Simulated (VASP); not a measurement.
Write the native input for VASP 6.6.1 that does the following.

```
Task                   : single point
Functional             : PBEsol
Potentials or basis    : VASP PAW PBE potentials, release 64 (Ir, Rh_pv)
Cutoff                 : 520 eV
k mesh                 : 5 × 5 × 5
Occupations            : methfessel-paxton, width 0.05 eV
Spin                   : no spin polarisation
Dipole correction      : no
Further INCAR settings : ALGO = Normal; EDIFF = 1e-06; NBANDS = 35
```

The structure of IrRh3 lies in POSCAR:

```
IrRh3
1.0
    3.7903383071      0.0000000000      0.0000000000
    0.0000000000      3.7903383071      0.0000000000
    0.0000000000      0.0000000000      3.7903383071
Ir Rh
1 3
Direct
    0.0000000000      0.0000000000      0.0000000000
    0.0000000000      0.5000000000      0.5000000000
    0.5000000000      0.0000000000      0.5000000000
    0.5000000000      0.5000000000      0.0000000000
```

The cell comes from a database or a generator and needn't be the stable form of this composition.

These files were run (other wordings do the same):

INCAR

```
PREC = Accurate
ENCUT = 520
EDIFF = 1E-6
ISMEAR = 1
SIGMA = 0.05
LREAL = False
LASPH = True
NELM = 60
ALGO = Normal
ISIF = 2
LWAVE = False
LCHARG = False
GGA = PS
NBANDS = 35
```

KPOINTS

```
regular mesh
0
Gamma
  5 5 5
```

Potentials or basis: VASP PAW PBE potentials, release 64 (Ir, Rh_pv).

Run with:

```console
$ cat potpaw_PBE.64/Ir/POTCAR potpaw_PBE.64/Rh_pv/POTCAR > POTCAR
$ mpirun -np 1 vasp_std > vasp.out
```

Results of the run:

- Pressure: 0.2 GPa
- Band gap on the k mesh: none (metal or under the smearing width)

Caveat: the PAW data sets were made with another functional, which shifts forces and pressure a little.

Run time: 9.7 s on 1 thread of Intel Xeon 6975P-C, on a shared host, peak memory 0.16 GiB.
